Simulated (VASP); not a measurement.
# TiSi2 (Zhiqinite): accuracy against cost in the speed settings, part 3 of 3

A convergence test on TiSi2 (Zhiqinite): the speed settings. The series runs use PBEsol. The start is a cell from a database of measured crystal structures.

VASP 6.6.1; PBEsol; plane waves and PAW (Ti_sv, Si).

Still holding for the runs below: The k-mesh is coarse for a metal.

So far. Step 10 (Speed settings: NSIM = 8): Against the first of the series the energy stays within 0.01 meV an atom; the pressure moves by -0.03 GPa, after 15 cycles in 9.8 s.

The database entry behind the starting cell is an old determination (1939), so it need not match the best structure at ambient conditions.

### Step 11. Speed settings: ALGO = Fast

The input, INCAR:

```
SYSTEM = TiSi2
PREC = Accurate
ENCUT = 400
EDIFF = 1E-06
NELM = 100
ISMEAR = -1
SIGMA = 0.05
LREAL = .FALSE.
ALGO = Fast
GGA = PS
NBANDS = 26
LASPH = .TRUE.
LORBIT = 11
LWAVE = .FALSE.
LCHARG = .FALSE.
KPAR = 8
ISIF = 2
```

The input, POSCAR:

```
TiSi2
1.0
    0.0000000000      4.1180000000      4.2615000000
    2.3865000000      0.0000000000      4.2615000000
    2.3865000000      4.1180000000      0.0000000000
Ti Si
2 4
Direct
    0.7500000000      0.7500000000      0.7500000000
    0.5000000000      0.5000000000      0.5000000000
    0.0830000000      0.4170000000      0.0830000000
    0.4170000000      0.0830000000      0.4170000000
    0.1670000000      0.8330000000      0.1670000000
    0.8330000000      0.1670000000      0.8330000000
```

The input, KPOINTS:

```
Automatic mesh
0
Gamma
6 6 6
0 0 0
```

The projector-augmented-wave data sets are Ti_sv and Si (PBE family, release 64).

Started as:

```bash
$ mpirun -np 8 vasp_std
```

Output:

```text
[... set-up lines as in an earlier step ...]
 entering main loop
       N       E                     dE             d eps       ncg     rms          rms(c)
[... 5 cycles as in an earlier step ...]
RMM:   6    -0.437004063638E+02    0.36850E+01   -0.28491E+01  3735   0.347E+01    0.495E+00
RMM:   7    -0.437244451857E+02   -0.24039E-01   -0.30129E+00  3979   0.963E+00    0.390E+00
RMM:   8    -0.436800862449E+02    0.44359E-01   -0.79704E-01  3473   0.616E+00    0.149E+00
RMM:   9    -0.436832844341E+02   -0.31982E-02   -0.57277E-01  3821   0.441E+00    0.685E-01
[...]
RMM:  40    -0.436925951972E+02   -0.84771E-06   -0.11990E-05  2257   0.140E-02    0.764E-03
RMM:  41    -0.436925962251E+02   -0.10279E-05   -0.14711E-05  2432   0.138E-02    0.730E-03
RMM:  42    -0.436925969846E+02   -0.75959E-06   -0.96473E-06  2284   0.134E-02
   1 F= -.43692597E+02 E0= -.43685402E+02  d E =-.143907E-01
```

It took 24 s on 8 MPI ranks of Intel Xeon 6975P-C (Granite Rapids), shared host; peak memory 2 GiB; 3 min of CPU time.

OUTCAR, selected parts (step 11):

```text
  Total       -0.5368926     -0.9595014     -1.4534062      0.0000000      0.0000000      0.0000000
  in kB      -10.2696990    -18.3533743    -27.8008024      0.0000000      0.0000000      0.0000000
  external PRESSURE =     -18.8079586 kB  Pullay stress =       0.0000000 kB

 POSITION                                       TOTAL-FORCE (eV/Angst)
 -----------------------------------------------------------------------------------
      3.57975      6.17700      6.39225        -0.000000      0.000000      0.000000
      2.38650      4.11800      4.26150         0.000000     -0.000000      0.000000
      1.19325      0.68359      2.13075        -0.000000      0.139751      0.000000
      1.19325      3.43441      2.13075        -0.000000     -0.139751      0.000000
      2.38650      1.37541      4.26150        -0.000000     -0.139751     -0.000000
      2.38650      6.86059      4.26150        -0.000000      0.139751     -0.000000
 -----------------------------------------------------------------------------------
    total drift:                               -0.000000     -0.000000      0.000000

  FREE ENERGIE OF THE ION-ELECTRON SYSTEM (eV)
  ---------------------------------------------------
  free  energy   TOTEN  =       -43.6925969846 eV

  energy  without entropy=      -43.6782062876  energy(sigma->0) =      -43.68540164

[... 2 parts as in an earlier step ...]

[... 1 further part left out ...]
[key lines of the parts left out:]
E-fermi :  10.1972
```

Against the first of the series the energy stays within 0.01 meV an atom; the pressure moves by -0.03 GPa, after 42 cycles in 24 s.

### Step 12. Speed settings: ISYM = 0

Changes to INCAR since step 11:

```diff
@@ -8,3 +8,3 @@
 LREAL = .FALSE.
-ALGO = Fast
+ALGO = Normal
 GGA = PS
@@ -17 +17,2 @@
 ISIF = 2
+ISYM = 0
```

POSCAR is that of step 11.

KPOINTS is that of step 11.

Started as:

```bash
$ mpirun -np 8 vasp_std
```

Output:

```text
[... set-up lines as in an earlier step ...]
 entering main loop
       N       E                     dE             d eps       ncg     rms          rms(c)
DAV:   1     0.341692387340E+03    0.34169E+03   -0.16546E+04  5824   0.137E+03
DAV:   2    -0.317427916105E+01   -0.34487E+03   -0.33913E+03  5856   0.417E+02
DAV:   3    -0.443136859701E+02   -0.41139E+02   -0.40359E+02 10300   0.121E+02
DAV:   4    -0.472058792976E+02   -0.28922E+01   -0.28828E+01  7896   0.295E+01
[...]
DAV:  13    -0.436926066676E+02    0.79237E-05   -0.27753E-04  8036   0.146E-01    0.974E-03
DAV:  14    -0.436926058145E+02    0.85310E-06   -0.19416E-05  7912   0.398E-02    0.788E-03
DAV:  15    -0.436926056199E+02    0.19462E-06   -0.18661E-06  5396   0.106E-02
   1 F= -.43692606E+02 E0= -.43685410E+02  d E =-.143913E-01
```

It took 17 s on 8 MPI ranks; peak memory 2.3 GiB.

From OUTCAR (step 12):

```text
  Total       -0.5400533     -0.9621204     -1.4562053      0.0000719      0.0001098      0.0000763
  in kB      -10.3301575    -18.4034710    -27.8543435      0.0013760      0.0020998      0.0014587
  external PRESSURE =     -18.8626573 kB  Pullay stress =       0.0000000 kB

 POSITION                                       TOTAL-FORCE (eV/Angst)
 -----------------------------------------------------------------------------------
      3.57975      6.17700      6.39225        -0.000030      0.000005      0.000000
      2.38650      4.11800      4.26150         0.000009     -0.000006     -0.000012
      1.19325      0.68359      2.13075         0.000010      0.140034      0.000011
      1.19325      3.43441      2.13075         0.000001     -0.140034     -0.000006
      2.38650      1.37541      4.26150         0.000000     -0.140043     -0.000005
      2.38650      6.86059      4.26150         0.000010      0.140044      0.000013
 -----------------------------------------------------------------------------------
    total drift:                               -0.000027     -0.000002     -0.000017

  FREE ENERGIE OF THE ION-ELECTRON SYSTEM (eV)
  ---------------------------------------------------
  free  energy   TOTEN  =       -43.6926056199 eV

  energy  without entropy=      -43.6782143304  energy(sigma->0) =      -43.68540998

[... 1 part as in an earlier step ...]

[... 2 further parts left out ...]
[key lines of the parts left out:]
E-fermi :  10.1976
```

Against the first of the series the energy stays within 0.01 meV an atom; the pressure moves by -0.03 GPa, after 15 cycles in 17 s.

### Step 13. Speed settings: PREC = Normal

Changes to INCAR since step 12:

```diff
@@ -1,3 +1,3 @@
 SYSTEM = TiSi2
-PREC = Accurate
+PREC = Normal
 ENCUT = 400
@@ -17,2 +17 @@
 ISIF = 2
-ISYM = 0
```

POSCAR is that of step 12.

KPOINTS is that of step 12.

Started as:

```bash
$ mpirun -np 8 vasp_std
```

Output:

```text
[... set-up lines as in an earlier step ...]
 entering main loop
       N       E                     dE             d eps       ncg     rms          rms(c)
DAV:   1     0.341477400746E+03    0.34148E+03   -0.16557E+04  2392   0.137E+03
DAV:   2    -0.260440116049E+01   -0.34408E+03   -0.33817E+03  2404   0.416E+02
DAV:   3    -0.443230351181E+02   -0.41719E+02   -0.40927E+02  4222   0.121E+02
DAV:   4    -0.472073620766E+02   -0.28843E+01   -0.28759E+01  3216   0.296E+01
[...]
DAV:  12    -0.436926529620E+02    0.38399E-04   -0.66811E-04  3430   0.201E-01    0.157E-02
DAV:  13    -0.436926495206E+02    0.34413E-05   -0.45334E-05  3308   0.593E-02    0.135E-02
DAV:  14    -0.436926488085E+02    0.71207E-06   -0.25320E-06  2524   0.130E-02
   1 F= -.43692649E+02 E0= -.43685453E+02  d E =-.143915E-01
```

Wall time 5 s (8 MPI ranks); peak memory 1.4 GiB.

Parts of OUTCAR (step 13):

```text
  Total       -0.5309161     -0.9539022     -1.4471400      0.0000000      0.0000000      0.0000000
  in kB      -10.1553814    -18.2462731    -27.6809421      0.0000000      0.0000000      0.0000000
  external PRESSURE =     -18.6941989 kB  Pullay stress =       0.0000000 kB

 POSITION                                       TOTAL-FORCE (eV/Angst)
 -----------------------------------------------------------------------------------
      3.57975      6.17700      6.39225         0.000000      0.000000     -0.000000
      2.38650      4.11800      4.26150         0.000000      0.000000      0.000000
      1.19325      0.68359      2.13075         0.000000      0.139999     -0.000000
      1.19325      3.43441      2.13075         0.000000     -0.139999     -0.000000
      2.38650      1.37541      4.26150         0.000000     -0.139999      0.000000
      2.38650      6.86059      4.26150         0.000000      0.139999      0.000000
 -----------------------------------------------------------------------------------
    total drift:                                0.000000     -0.000000      0.000000

  FREE ENERGIE OF THE ION-ELECTRON SYSTEM (eV)
  ---------------------------------------------------
  free  energy   TOTEN  =       -43.6926488085 eV

  energy  without entropy=      -43.6782573381  energy(sigma->0) =      -43.68545307

[... 2 parts as in an earlier step ...]

[... 1 further part left out ...]
[key lines of the parts left out:]
E-fermi :  10.1974
```

Against the first of the series the energy moves by -0.01 meV an atom and the pressure by -0.02 GPa, after 14 cycles in 5 s.

### Step 14. Speed settings: LPLANE off

Changes to INCAR since step 13:

```diff
@@ -1,3 +1,3 @@
 SYSTEM = TiSi2
-PREC = Normal
+PREC = Accurate
 ENCUT = 400
@@ -17 +17,2 @@
 ISIF = 2
+LPLANE = .FALSE.
```

POSCAR is that of step 13.

KPOINTS is that of step 13.

Started as:

```bash
$ mpirun -np 8 vasp_std
```

Output:

```text
[... set-up lines as in an earlier step ...]
 entering main loop
       N       E                     dE             d eps       ncg     rms          rms(c)
[... 14 cycles as in an earlier step ...]
   1 F= -.43692605E+02 E0= -.43685409E+02  d E =-.143915E-01
```

It took 8.4 s on 8 MPI ranks; peak memory 1.8 GiB.

From OUTCAR (step 14):

```text
[... 6 parts as in an earlier step ...]

[... 1 further part left out ...]
[key lines of the parts left out:]
E-fermi :  10.1974
```

Against the first of the series the energy stays within 0.01 meV an atom; the pressure moves by -0.02 GPa, after 14 cycles in 8.4 s.

### Step 15. The speed settings series as a table

This step: convergence of PBEsol results with the speed; plane waves and PAW (VASP 6.6.1).

This step runs nothing: it gathers the runs above.

Differences are taken from the run with PREC = Normal. Results of the series, by row:

| setting | status | energy less the reference (meV/atom) | pressure (GPa) | largest force difference (meV/Å) | SCF cycles | wall time (s) |
| --- | --- | --- | --- | --- | --- | --- |
| KPAR = 1, NCORE = 1 | converged | 0.00727 | -1.854 | 0.049 | 14 | 8.2 |
| KPAR = 1, NCORE = 2 | converged | 0.007252 | -1.857 | 0.052 | 14 | 6.8 |
| KPAR = 1, NCORE = 8 | converged | 0.007282 | -1.869 | 0.008 | 14 | 7 |
| KPAR = 2, NCORE = 1 | converged | 0.007252 | -1.857 | 0.052 | 14 | 6.8 |
| KPAR = 2, NCORE = 4 | converged | 0.007282 | -1.869 | 0.008 | 14 | 6.2 |
| KPAR = 8, NCORE = 1 | converged | 0.007282 | -1.869 | 0.008 | 14 | 7.8 |
| LREAL = Auto | converged | -0.2228 | -1.867 | 0.121 | 14 | 12.6 |
| NSIM = 1 | converged | 0.007275 | -1.869 | 0.056 | 14 | 6.8 |
| NSIM = 8 | converged | 0.00729 | -1.887 | 0.049 | 15 | 9.8 |
| ALGO = Fast | converged | 0.008572 | -1.881 | 0.248 | 42 | 24 |
| ISYM = 0 | converged | 0.007182 | -1.886 | 0.045 | 15 | 16.8 |
| PREC = Normal | converged | 0 | -1.869 | 0 | 14 | 5 |
| LPLANE = .FALSE. | converged | 0.007282 | -1.869 | 0.008 | 14 | 8.4 |

### Step 16. What came out

| Item | Value |
| --- | --- |
| fastest of the speed settings | PREC = Normal (5 s) |
| slowest of the speed settings | ALGO = Fast (24 s) |
| spread of the pressure over the speed settings | 0.0330 GPa |
| spread of the energy over the speed settings | 0.231 meV/atom |

Among the speed settings, LREAL = Auto moves the energy most against PREC = Normal (-0.2 meV an atom, 0.1 meV/Å in forces), and NSIM = 8 the pressure (-0.02 GPa). No setting beats the 5 s of PREC = Normal by a fifth or more; the slowest converged run is ALGO = Fast, at 24 s. On a shared host such times are rough.

[Lines on the potential files, build, host, timing and source positions are cut from VASP's logs without a mark.]

[Logs are printed without paths, hosts, clocks, repeated set-up lines and the standing remarks that a program may print on its own settings, such as how far it seeks lower states.]

[Hosts, paths, dates, database ids (printed as entryN), source tags and the programs' standing remarks are cut or masked in the printed files.]

[A measured line is paired with the nearest computed mode of its activity, which favours agreement.]

[In band tables of VASP the shares of atoms and orbitals are scaled to a sum of 1 inside the atoms' spheres.]
